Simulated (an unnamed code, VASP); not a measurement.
# Cross-check of P2Ru between VASP and the unnamed code, part 2 of 2

One calculation is typed for both programs; each brings its own data sets. How far apart do they land? The cell is taken from a series of runs on this material, whose earlier steps may have relaxed, scaled, displaced or heated it; both programs get it as it stands.

VASP 6.6.1 and the unnamed code.

So far: The starting structure; VASP: relaxation of cell and atoms, BLYP with D3(BJ).

**3. The unnamed code: relaxation of cell and atoms, BLYP with D3(BJ)**

Level of this step: the unnamed code beside VASP: Kohn-Sham DFT, plane waves, BLYP with D3(BJ) (unnamed code).

The unnamed code runs on its default PAW (the set named soft_2) files.

The same cell, functional (in two slightly different forms), mesh and smearing now go to the unnamed code, which takes its cutoff from its data sets.

Contents of input.yaml:

```yaml
crystal:
  lattice:
    - [5.1169, 0.0, 0.0]
    - [0.0, 5.8915, 0.0]
    - [0.0, 0.0, 2.8709]
  atoms:
    - { symbol: P, position: [0.1617, 0.3727, 0.0] }
    - { symbol: P, position: [0.8383, 0.6273, 0.0] }
    - { symbol: P, position: [0.6617, 0.1273, 0.5] }
    - { symbol: P, position: [0.3383, 0.8727, 0.5] }
    - { symbol: Ru, position: [0.0, 0.0, 0.0] }
    - { symbol: Ru, position: [0.5, 0.5, 0.5] }
kpoints:
  mp_grid: { grid: [6, 6, 10] }
hamiltonian:
  xc: blyp
  dispersion: d3bj
scf:
  occupations: { method: gaussian, width: 0.02 }
output:
  forces: true
  stress: true
  eigenvalues: true
relax:
  adjacent_minimum: "off"
  f_tol: 0.005
  max_steps: 60
  cell: { stress_tol: 0.03 }
```

Run with:

```bash
> dft run input.yaml --threads 4 --pin off --max-ram 16384MiB --backend cpu --events-out ev --progress --plain --runs-dir out
```

Numbers of over 12 decimals in the logs are rounded to 6 here.

The log of the run:

```text
Engine: dft, aarch64-unknown-linux-gnu
Pseudopotentials: kind: paw
Pseudopotential: P, paw, valence charge 5, recommended cutoff 420 eV (normal), P.paw
Pseudopotential: Ru, paw, valence charge 16, recommended cutoff 420 eV (normal), Ru.paw
Functional definition: BLYP
  parameter beta = 0.0042
  parameter a = 0.04918
  parameter b = 0.132
  parameter c = 0.2533
  parameter d = 0.349
  exchange = b88_x(beta = beta)
  correlation = lyp_c(a = a, b = b, c = c, d = d)
Crystal: 6 atoms, lattice volume = 86.547 Å³
Basis set: ecut = 420 eV, 1671 PW (Γ), exchange–correlation on 72×80×40 points (8 copies of the dense FFT grid, shifted against one another)
Bands: 32, of which v1, the nominal top of the filled ones, is band 26 counted from 1 (25 counted from 0)
Symmetry: 8 space group operations
Space group: Pnnm (ITA 58), of the structure as read, at distance tolerance 4.4e-5 Å
k-points: 96 of 360
Non-local potential: P, projectors of the file, l = 0: 2, l = 1: 2, l = 2: 2
Non-local potential: Ru, projectors of the file, l = 0: 3, l = 1: 2, l = 2: 2, l = 3: 1
PAW form: soft (Blöchl's): semilocal exchange-correlation on the pseudo side does not see the compensation charge
PAW frozen core: P, regenerated for the run's functional, and the local potential with it (the file was generated under x = pbe(κ = 0.804, μ = 0.219515), c = pbe(β = 0.066725))
PAW frozen core: Ru, regenerated for the run's functional, and the local potential with it (the file was generated under x = pbe(κ = 0.804, μ = 0.219515), c = pbe(β = 0.066725))
PAW one-centre angular grid: P, 110 points (default); XC on 64 Gauss nodes
PAW one-centre angular grid: Ru, 590 points (default); XC on 64 Gauss nodes
Initial density: superposition of atomic densities (neutral atoms: chi_scale 0, normalization atom), corrected by the library's trained network
Initial wavefunctions: pseudopotential atomic-orbital guess
Functional: x = b88, c = lyp
SCF iter   1: F=—  HF=-14833.486971 eV  |F-HF|=—  |Δ(HF+E_count)|=         —  Δρ=1.34e-2  dr2=1.78e-1  ethr=1.77e-3  ⟨swp⟩=8.2  Hψ=14818  notcnv=0
preconditioner: auto → Resta (q_TF=auto, 2.506 Å⁻¹)  ε∞=10.8  [insulator: Δε(μ)=0.481 eV  Ē_g=7.661 eV  σ=0.020 eV  W_gap=1.00  n_scr=22 (ndim 8)  ℏωp=23.9 eV  f_vac=0.000  D(μ)=0.00/eV (n_scr^D=0)  ε∞_Penn≈10.8]
SCF iter   2: F=—  HF=-14833.446153 eV  |F-HF|=—  |Δ(HF+E_count)|=   4.08e-2  Δρ=6.60e-3  dr2=4.41e-2  ethr=3.43e-4  ⟨swp⟩=2.0  Hψ=4251  notcnv=0  defer=166
SCF iter   3: F=—  HF=-14833.432026 eV  |F-HF|=—  |Δ(HF+E_count)|=   1.41e-2  Δρ=1.37e-3  dr2=2.12e-3  ethr=8.48e-5  ⟨swp⟩=2.0  Hψ=5032  notcnv=0  defer=166
SCF iter   4: F=—  HF=-14833.431621 eV  |F-HF|=—  |Δ(HF+E_count)|=   4.05e-4  Δρ=2.55e-4  dr2=4.31e-5  ethr=4.08e-6  ⟨swp⟩=2.1  Hψ=4590  notcnv=0  defer=166
SCF iter   5: F=—  HF=-14833.431676 eV  |F-HF|=—  |Δ(HF+E_count)|=   5.49e-5  Δρ=5.44e-5  dr2=1.59e-6  ethr=8.28e-8  ⟨swp⟩=2.0  Hψ=5305  notcnv=0  defer=166
SCF iter   6: F=-14833.431678 eV  HF=-14833.431678 eV  |F-HF|=1.64e-11  |Δ(HF+E_count)|=   1.76e-6  Δρ=7.52e-6  dr2=5.27e-8  ethr=1.92e-10  ⟨swp⟩=10.5  Hψ=15860  notcnv=0
SCF 1 converged in 6 iterations: F = -14833.431678 eV  dr2 = 5.27e-8
  greatest PAW one-centre occupation: 0.999 electrons in one spin orbital (limit 2), on the Ru atom at site 4 (counted from 0), in its partial waves of l = 0
relax step   1: F+E_penalty+E_count = -14833.43167763 eV  Δ(F+E_penalty+E_count) = +0.000e0 eV  max|allowed force component| = 1.098e-1 eV/Å  Δτ_max = 0.0000 Å  P = +1.193 GPa  Ω = 86.547 Å³  (6 SCF iters, dr2 threshold 1.00e-7 eV, accepted)
[...]
relax step   5: F+E_penalty+E_count = -14833.43888629 eV  Δ(F+E_penalty+E_count) = -1.435e-4 eV  max|allowed force component| = 1.520e-3 eV/Å  Δτ_max = 0.0016 Å  P = -0.013 GPa  Ω = 87.195 Å³  energy of the carried Pulay correction = -1.625e-4 eV  (6 SCF iters, dr2 threshold 5.05e-8 eV, accepted)
[...]
relax step   6: F+E_penalty+E_count = -14833.43905815 eV  Δ(F+E_penalty+E_count) = -1.719e-4 eV  max|allowed force component| = 1.500e-3 eV/Å  Δτ_max = 0.0000 Å  P = -0.011 GPa  Ω = 87.195 Å³  stress off target by 2.13e-2 GPa  SCF on the basis re-selected at this cell (its energy is not comparable with the rows above)  (8 SCF iters)
basis re-selected at this cell: Δ(F+E_penalty+E_count) = -1.719e-4 eV, ΔP = +0.002 GPa vs the last step (what re-selecting the basis moved, of the pressure what is left beyond the Pulay correction that the steps carried, after the strain that the cell walked since its last selection, with what the two solves' SCF thresholds leave and, on support functions, any second-order correction that the steps lacked; it is no m [...]
SCF converged after 8 iterations
Free energy (F): -14833.439058 eV
Harris-Foulkes:  -14833.439058 eV  (|F-HF|=1.82e-12)
Internal energy: -14833.439058 eV  (E = F + TS)
E sigma→0 (E₀):  -14833.439058 eV
Fermi energy:    14.472425 eV
--- Per-component energies (eV) ---
  E_band       = -223.331669
  E_kinetic    = 1325.928579
  E_local      = -4234.350024  (includes V_loc(G=0)·N_el)
  E_nonlocal   = 824.720702
  E_hartree    = 1523.238326
  E_xc         = -621.117715
  E_vxc        = -712.379201  (∫ρ·V_xc dr)
  E_paw        = -9255.614330  (= ΣΔE_a)
  E_vpaw       = -473.727930  (= ΣTr[D̂ρ^β])
  E_aug_tail   = -0.000447  (compensation charges beyond the density's cutoff)
  E_ewald      = -4389.561315
  E_disp       = -6.926627  (pairwise vdW)
  E_core_change = 0.243792  (= ΣΔE_core)
  E_smearing   = -0.000000  (= −TS)
  E_closure    = -0.000000  (closes the sum)
  Σ components = -14833.439058   (vs F -14833.439058, Δ=0.00e0)
--- Forces (eV/Å), atoms counted from 1 ---
  atom   1  P     -0.00150031    -0.00112946    -0.00000000
  atom   2  P      0.00150031     0.00112946     0.00000000
  atom   3  P     -0.00150031     0.00112946    -0.00000000
  atom   4  P      0.00150031    -0.00112946     0.00000000
  atom   5  Ru     0.00000000     0.00000000    -0.00000000
  atom   6  Ru     0.00000000     0.00000000     0.00000000
  max |Σ_I F_I| component: 6.94e-18 eV/Å
--- Stress (GPa, compression-positive) ---
       -0.021278       0.000000       0.000000
        0.000000      -0.019855      -0.000000
        0.000000      -0.000000       0.008472
  P = ⅓ Tr σ = -0.0109 GPa (-0.109 kbar)
--- Band table (eV; the first three rows and the last of 96) ---
  k-point 0: bands = [... 22 lower, 13.0575, 13.4225, 13.6321, 13.8917, 15.6089, 17.0701, 17.6979, 18.2543, ... 2 higher]
  k-point 1: bands = [... 22 lower, 13.0327, 13.2505, 13.3518, 13.7322, 15.1069, 16.3441, 17.6628, 18.2779, ... 2 higher]
  k-point 2: bands = [... 22 lower, 12.9417, 12.9570, 13.1496, 13.4156, 14.7149, 15.3098, 17.5010, 17.8558, ... 2 higher]
  k-point 95: bands = [... 22 lower, 12.7495, 12.7495, 13.9032, 13.9032, 15.7608, 15.7608, 17.0720, 17.0720, ... 2 higher]
--- Relaxed structure (5 steps of the walk, 5 accepted, 1 SCFs on fresh bases) ---
  F+E_penalty+E_count = -14833.43905815 eV   max|allowed force component| = 1.500e-3 eV/Å   (the final SCF, on the basis selected at the relaxed cell)
  cell:  # Å, volume = 87.1953 Å³
    - [5.110062, 0, 0]
    - [0, 5.893884, 2.8905905349604343e-18]
    - [0, 1.4085710543695006e-18, 2.895113]
  atoms:
    - { symbol: P, position: [0.161391, 0.373656, 1.0890949592430876e-19] }
    - { symbol: P, position: [0.838609, 0.626344, -1.0890949592430847e-19] }
    - { symbol: P, position: [0.661391, 0.126344, 0.5] }
    - { symbol: P, position: [0.338609, 0.873656, 0.5] }
    - { symbol: Ru, position: [0, 0, 0] }
    - { symbol: Ru, position: [0.5, 0.5, 0.5] }
```

Run time: 24 s. Hardware: 4 threads of Arm Neoverse V1, shared host; peak memory 0.54 GiB.

**4. Side by side**

Known differences besides the potentials themselves: the data sets hold 52 valence electrons in the unnamed code (on its default PAW (the set named soft_2) files) and 48 in VASP; the cutoff is 420 eV in the unnamed code and 500 eV in VASP; the unnamed code makes its cores anew for this functional, VASP keeps those of its PBE data sets; VASP's log shows a relativistic correction to its local exchange, the unnamed code's none; the unnamed code adds a Pulay correction to the stress that steers its cell, VASP none. Total energies have different zeros and are not compared.

The two programs side by side:

| quantity | unnamed code | VASP | difference |
| --- | --- | --- | --- |
| volume (Å³) | 87.20 | 87.31 | -0.13 % |
| edge a after relaxation, in the typed setting (Å) | 5.110 | 5.111 | -0.02 % |
| edge b after relaxation, in the typed setting (Å) | 5.894 | 5.897 | -0.06 % |
| edge c after relaxation, in the typed setting (Å) | 2.895 | 2.897 | -0.05 % |

**5. What came out**

* difference in volume (relaxation of cell and atoms, BLYP with D3(BJ)): -0.13 %

**Reading.** The difference in volume is -0.13 % (relaxation of cell and atoms, BLYP with D3(BJ)), within the 1.2 % picked in this series as the mark of a large difference, as far as the stopping tolerances let one tell. The data sets hold unlike numbers of valence electrons (52 in the unnamed code and 48 in VASP), so part of the differences may come from the potentials. 2 further pairs of this series are not shown here. How closely two codes agree says nothing of how well the functional describes the real material.

[Lines on the potential files, build, host, timing and source positions are cut from VASP's logs without a mark.]

[Logs are printed without paths, hosts, clocks, repeated set-up lines and the standing remarks that a program may print on its own settings, such as how far it seeks lower states.]

[Hosts, paths, dates, database ids (printed as entryN), source tags and the programs' standing remarks are cut or masked in the printed files.]

[VASP runs that did not converge can be left out without a line of their own.]
